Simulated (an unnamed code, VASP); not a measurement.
# ZnSe (Stilleite): VASP beside the unnamed code, part 2 of 2

Aim: how closely do two programs agree when they are given the same cell, functional and k mesh? The cell is taken from a series of runs on this material, whose earlier steps may have relaxed, scaled, displaced or heated it; both programs get it as it stands.

VASP 6.6.1 and the unnamed code.

So far: The structure; VASP: zone-centre phonons, LDA.

**3. The unnamed code: zone-centre phonons, LDA**

Level of this step: the unnamed code beside VASP: Kohn-Sham DFT, plane waves, LDA (unnamed code).

The unnamed code runs on its PAW soft_1 files.

The same cell, functional (in two slightly different forms) and mesh now go to the unnamed code, which takes its cutoff from its data sets.

Input file input.yaml:

```yaml
crystal:
  lattice:
    - [0.0310853011, 2.7869239724, 2.7869239724]
    - [2.7869239724, 0.0310853011, 2.7869239724]
    - [2.7869239724, 2.7869239724, 0.0310853011]
  atoms:
    - { symbol: Zn, position: [-0.0010326796, -0.0010326796, -0.0010326796] }
    - { symbol: Se, position: [0.7510326796, 0.7510326796, 0.7510326796] }
kpoints:
  mp_grid: { grid: [12, 12, 12] }
hamiltonian:
  xc: lda
  pseudopotentials: { kind: paw, paw: { folder: soft_1 }, xc_functional: pbe }
scf:
  occupations: { method: fixed }
output:
  eigenvalues: true
phonons:
  method: dfpt
  dielectric: true
  rigid_motions: translations
```

Started as:

```bash
> dft run input.yaml --threads 4 --pin off --max-ram 10240MiB --backend cpu --events-out ev --progress --plain --runs-dir out
```

Numbers of over 12 decimals in the logs are rounded to 6 here.

Output:

```text
Engine: dft, aarch64-unknown-linux-gnu
Pseudopotentials: kind: paw
Pseudopotential: Zn, paw, valence charge 12, recommended cutoff 420 eV (normal), soft_1/Zn.paw
Pseudopotential: Se, paw, valence charge 16, recommended cutoff 420 eV (normal), soft_1/Se.paw
Functional definition: SPW92
  exchange = slater_x
  correlation = pw_c
Crystal: 2 atoms, lattice volume = 42.567 Å³
Basis set: ecut = 420 eV, 869 PW (Γ), exchange–correlation on 54×54×54 points (8 copies of the dense FFT grid, shifted against one another)
Bands: 18, of which v1, the nominal top of the filled ones, is band 14 counted from 1 (13 counted from 0)
Symmetry: 6 space group operations
k-points: 476 of 1728 (irreducible under 2 space group operations, time reversal used)
Non-local potential: Zn, projectors of the file, l = 0: 2, l = 1: 2, l = 2: 3, l = 3: 1
Non-local potential: Se, projectors of the file, l = 0: 2, l = 1: 2, l = 2: 3, l = 3: 1
PAW form: soft (Blöchl's): semilocal exchange-correlation on the pseudo side does not see the compensation charge
PAW frozen core: Zn, regenerated for the run's functional, and the local potential with it (the file was generated under x = pbe(κ = 0.804, μ = 0.219515), c = pbe(β = 0.066725))
PAW frozen core: Se, regenerated for the run's functional, and the local potential with it (the file was generated under x = pbe(κ = 0.804, μ = 0.219515), c = pbe(β = 0.066725))
PAW one-centre angular grid: Zn, 590 points (default); XC on 64 Gauss nodes
PAW one-centre angular grid: Se, 590 points (default); XC on 64 Gauss nodes
Initial density: superposition of atomic densities (chi_scale 0.1, normalization cell, long waves kept (reshape's long-wave potential 0.00 eV rms))
Initial wavefunctions: pseudopotential atomic-orbital guess
Functional: x = slater, c = lda
SCF iter   1: F=—  HF=-8631.198681 eV  |F-HF|=—  |Δ(HF+E_count)|=         —  Δρ=5.98e-2  dr2=9.71e-1  ethr=3.10e-3  ⟨swp⟩=4.3  Hψ=41172  notcnv=0  defer=764
preconditioner: auto → none  [insulator: Δε(μ)=1.260 eV  Ē_g=13.089 eV  n_scr=14 (ndim 8)  ℏωp=24.1 eV  f_vac=0.032  ε∞_Penn≈4.4]
SCF iter   2: F=—  HF=-8630.949635 eV  |F-HF|=—  |Δ(HF+E_count)|=   2.49e-1  Δρ=2.71e-2  dr2=1.89e-1  ethr=3.10e-3  ⟨swp⟩=3.0  Hψ=18888  notcnv=0  defer=863
SCF iter   3: F=—  HF=-8630.865400 eV  |F-HF|=—  |Δ(HF+E_count)|=   8.42e-2  Δρ=1.18e-2  dr2=3.12e-2  ethr=6.76e-4  ⟨swp⟩=2.0  Hψ=17117  notcnv=0  defer=907
SCF iter   4: F=—  HF=-8630.857221 eV  |F-HF|=—  |Δ(HF+E_count)|=   8.18e-3  Δρ=2.74e-3  dr2=1.74e-3  ethr=1.12e-4  ⟨swp⟩=2.4  Hψ=16912  notcnv=0  defer=940
SCF iter   5: F=—  HF=-8630.857537 eV  |F-HF|=—  |Δ(HF+E_count)|=   3.16e-4  Δρ=9.83e-4  dr2=2.89e-4  ethr=6.23e-6  ⟨swp⟩=2.1  Hψ=14315  notcnv=0  defer=946
SCF iter   6: F=—  HF=-8630.857580 eV  |F-HF|=—  |Δ(HF+E_count)|=   4.31e-5  Δρ=6.12e-5  dr2=1.10e-6  ethr=1.03e-6  ⟨swp⟩=2.0  Hψ=16188  notcnv=0  defer=945
SCF iter   7: F=—  HF=-8630.857579 eV  |F-HF|=—  |Δ(HF+E_count)|=   1.24e-6  Δρ=1.95e-5  dr2=1.81e-7  ethr=3.94e-9  ⟨swp⟩=2.0  Hψ=15236  notcnv=0  defer=123
SCF iter   8: F=—  HF=-8630.857579 eV  |F-HF|=—  |Δ(HF+E_count)|=   7.67e-8  Δρ=7.89e-6  dr2=1.34e-8  ethr=6.46e-10  ⟨swp⟩=2.0  Hψ=15204  notcnv=0  defer=120
SCF iter   9: F=—  HF=-8630.857579 eV  |F-HF|=—  |Δ(HF+E_count)|=   2.97e-9  Δρ=1.12e-6  dr2=3.40e-10  ethr=4.79e-11  ⟨swp⟩=2.1  Hψ=11425  notcnv=0  defer=118
SCF iter  10: F=-8630.857579 eV  HF=-8630.857579 eV  |F-HF|=7.28e-12  |Δ(HF+E_count)|=  1.13e-10  Δρ=1.47e-7  dr2=5.41e-12  ethr=1.00e-12  ⟨swp⟩=8.5  Hψ=54792  notcnv=0
SCF 1 converged in 10 iterations: F = -8630.857579 eV  dr2 = 5.41e-12
  greatest PAW one-centre occupation: 1.000 electrons in one spin orbital (limit 2), on the Se atom at site 1 (counted from 0), in its partial waves of l = 2
NSCF: frozen V_eff on 5 k-points
DFPT response loops at Γ: preconditioner auto → none (the input reference at scf.mixing.eps_inf says where Resta's filter doesn't serve); β = 0.50; Broyden in place of MSR1
── the response to a field inside a basis, on 14×14×14 k-points: an SCF that follows is theirs, and a resumed run solves both again ──
Bands: 15, of which v1, the nominal top of the filled ones, is band 14 counted from 1 (13 counted from 0)
k-points: 280
Initial density: handed on by an earlier stage of this run
Initial wavefunctions: pseudopotential atomic-orbital guess (no wavefunctions were taken with the density)
Eigensolver: Dense (280 Hₖ)
SCF iter   1: F=—  HF=-8630.856168 eV  |F-HF|=—  |Δ(HF+E_count)|=         —  Δρ=1.31e-4  dr2=2.09e-6  ethr=1.00e-1
preconditioner: auto → none  [insulator: Δε(μ)=1.354 eV  Ē_g=9.762 eV  n_scr=14 (ndim 8)  ℏωp=24.1 eV  f_vac=0.088  ε∞_Penn≈7.1]
SCF iter   2: F=—  HF=-8630.856167 eV  |F-HF|=—  |Δ(HF+E_count)|=   1.07e-6  Δρ=1.38e-4  dr2=3.44e-6  ethr=7.47e-9
SCF iter   3: F=—  HF=-8630.856168 eV  |F-HF|=—  |Δ(HF+E_count)|=   1.03e-6  Δρ=9.52e-5  dr2=2.23e-6  ethr=7.47e-9
SCF iter   4: F=-8630.856167 eV  HF=-8630.856167 eV  |F-HF|=1.70e-8  |Δ(HF+E_count)|=   1.20e-6  Δρ=1.09e-5  dr2=2.60e-8  ethr=7.47e-9
SCF 1 converged in 4 iterations: F = -8630.856167 eV  dr2 = 2.60e-8
DFPT response loops at Γ: mixed as the last ones told, above
WARN: field response: ε∞ stands inside a basis, on 14×14×14 points; the force constants stand on the 12×12×12 k-mesh, whose period is 12.26 times the interband length at k = (0.0000, 0.0000, 0.0000), direct gap 1.260 eV, under 14: take them and everything formed from them as unconverged, and compare with a denser kpoints.mp_grid
SCF converged after 10 iterations
Free energy (F): -8630.857579 eV
Harris-Foulkes:  -8630.857579 eV  (|F-HF|=7.28e-12)
Internal energy: -8630.857579 eV  (E = F + TS)
E sigma→0 (E₀):  -8630.857579 eV
Fermi energy:    7.186460 eV
--- Per-component energies (eV) ---
  E_band       = -380.372522
  E_kinetic    = 261.112031
  E_local      = -4748.068178  (includes V_loc(G=0)·N_el)
  E_nonlocal   = 471.662619
  E_hartree    = 2197.484475
  E_xc         = -163.348634
  E_vxc        = -143.284999  (∫ρ·V_xc dr)
  E_paw        = -3871.056653  (= ΣΔE_a)
  E_vpaw       = -616.762331  (= ΣTr[D̂ρ^β])
  E_aug_tail   = -0.000651  (compensation charges beyond the density's cutoff)
  E_ewald      = -2782.417091
  E_core_change = 3.774503  (= ΣΔE_core)
  E_smearing   = -0.000000  (= −TS)
  E_closure    = -0.000000  (closes the sum)
  Σ components = -8630.857579   (vs F -8630.857579, Δ=0.00e0)
--- Band table (eV; the first three rows and the last of 476) ---
  k-point 0: bands = [... 10 lower, 0.6506, 7.0742, 7.1865, 7.1865, 8.4468, 12.7076, 12.9128, 12.9128]
  k-point 1: bands = [... 10 lower, 0.6498, 6.3653, 7.0066, 7.1035, 9.0829, 12.7997, 12.8901, 13.0443]
  k-point 2: bands = [... 10 lower, 0.6490, 5.1183, 6.7978, 6.8934, 9.7090, 12.9854, 13.1997, 13.3376]
  k-point 475: bands = [... 10 lower, 0.8167, 1.3744, 6.2388, 6.2388, 9.7571, 13.5348, 13.5348, 15.6782]
--- Phonons (Γ-DFPT): 2 representative perturbations + reference, on 476 of 1728 k-points (Σ response iterations 7) ---
  k mesh reduced under 2 symmetry operations, with k and −k counted as one. Each operation leaves every solved perturbation unchanged. A smaller set is not considered because the run solves the response to a homogeneous field
  ASR residual: 9.475e-5 → 0.000e0 eV/Å²; symmetrization residual: 2.234e-6 eV/Å²
  ASR residual per site (eV/Å²): 9.48e-5 3.30e-5
  Γ frequencies (cm⁻¹): 0.00 0.00 0.00 221.37 223.30 223.30
  ε∞ (high-frequency dielectric tensor):
        7.477534     0.032184     0.032184
        0.032184     7.477534     0.032184
        0.032184     0.032184     7.477534
  ε⁰ (static dielectric tensor: ions relaxed, cell fixed):
        9.952569     0.092765     0.092765
        0.092765     9.952569     0.092765
        0.092765     0.092765     9.952569
  ε⁰ − ε∞ (ionic part):
        2.475035     0.060581     0.060581
        0.060581     2.475035     0.060581
        0.060581     0.060581     2.475035
  softest optical mode at Γ: 221.37 cm⁻¹; the repairs (sum rule, projections) moved no ω² at Γ by more than (0.73 cm⁻¹)²
  Born effective charges Z* (e; rows j = field, columns β = displacement):
    site 0:
         1.94808    0.01799    0.01799
         0.01799    1.94808    0.01799
         0.01799    0.01799    1.94808
    site 1:
        -1.94808   -0.01799   -0.01799
        -0.01799   -1.94808   -0.01799
        -0.01799   -0.01799   -1.94808
  Z* charge neutrality: 7.175e-4 e pre-enforcement
  solved inside a basis spanned on kpoints, on 14×14×14 k-points transformed towards the longest dipole: ε∞ is read to err by 2.2e-2, Z* by 1.7e-2 e (field_mesh: kpoints solves on kpoints); Z* is corrected for what the basis lacks
  optical modes at Γ without the LO–TO term, one row a degenerate level:
      ω (cm⁻¹)  modes    IR ((D/Å)²/amu)
        221.37      1             2.5391
        223.30      2             4.8057
  optical modes at Γ + LO–TO along q̂ = [1.0000, 0.0000, 0.0000]:
      ω (cm⁻¹)  modes    IR ((D/Å)²/amu)
        222.02      1             2.4952
        223.30      1             2.4028
        256.87      1             2.4468
  optical modes at Γ + LO–TO along q̂ = [0.0000, 1.0000, 0.0000]:
      ω (cm⁻¹)  modes    IR ((D/Å)²/amu)
        222.02      1             2.4952
        223.30      1             2.4028
        256.87      1             2.4468
  optical modes at Γ + LO–TO along q̂ = [0.0000, 0.0000, 1.0000]:
      ω (cm⁻¹)  modes    IR ((D/Å)²/amu)
        222.02      1             2.4952
        223.30      1             2.4028
        256.87      1             2.4468
```

Wall time 63 s (4 threads of Arm Neoverse V2, shared host); peak memory 1.6 GiB.

**4. Side by side**

Known differences besides the potentials themselves: the two LDA forms differ slightly; fixed occupations in the unnamed code, narrow Gaussian smearing in VASP; VASP's response is taken on the typed mesh, the unnamed code refines its own for the field response alone; the data sets hold 28 valence electrons in the unnamed code (on its PAW soft_1 files) and 18 in VASP; the cutoff is 420 eV in the unnamed code and 500 eV in VASP; VASP's log shows a relativistic correction to its local exchange, the unnamed code's none. Total energies have different zeros and are not compared.

Both answers:

| quantity | unnamed code | VASP | difference |
| --- | --- | --- | --- |
| ε∞ xx | 7.48 | 7.48 | -0.06 % |
| ε∞ yy | 7.48 | 7.48 | -0.06 % |
| ε∞ zz | 7.48 | 7.48 | -0.06 % |
| Born charge of Zn1 (mean of the diagonal) (e) | 1.95 | 1.95 | 0.00 |
| Born charge of Se2 (mean of the diagonal) (e) | -1.95 | -1.95 | 0.00 |
| optical mode 1 (cm⁻¹) | 221.4 | 223.5 | -0.96 % |
| optical mode 2 to 3 (cm⁻¹) | 223.3 | 225.4 | -0.92 % |

Modes are paired by rising frequency, not by their patterns, so a pair may set unlike modes beside each other; they are those without the splitting of longitudinal modes.

**5. Summary of results**

```json
{
 "r.m.s. difference of the optical zone-centre modes, each program's sorted by frequency (zone-centre phonons, LDA)": "2.1 cm⁻¹",
 "difference in optical mode 1 (zone-centre phonons, LDA)": "-1.0 %"
}
```

The r.m.s. difference of the optical zone-centre modes, each program's sorted by frequency is 2.1 cm⁻¹ (zone-centre phonons, LDA). The data sets hold unlike numbers of valence electrons (28 in the unnamed code and 18 in VASP), so part of the differences may come from the potentials. Among the rows given in per cent, the largest difference of the zone-centre phonons, LDA pair is in optical mode 1, -1.0 %. How closely two codes agree says nothing of how well the functional describes the real material.

[Lines on the potential files, build, host, timing and source positions are cut from VASP's logs without a mark.]

[Logs are printed without paths, hosts, clocks, repeated set-up lines and the standing remarks that a program may print on its own settings, such as how far it seeks lower states.]

[Hosts, paths, dates, database ids (printed as entryN), source tags and the programs' standing remarks are cut or masked in the printed files.]

[VASP runs that did not converge can be left out without a line of their own.]
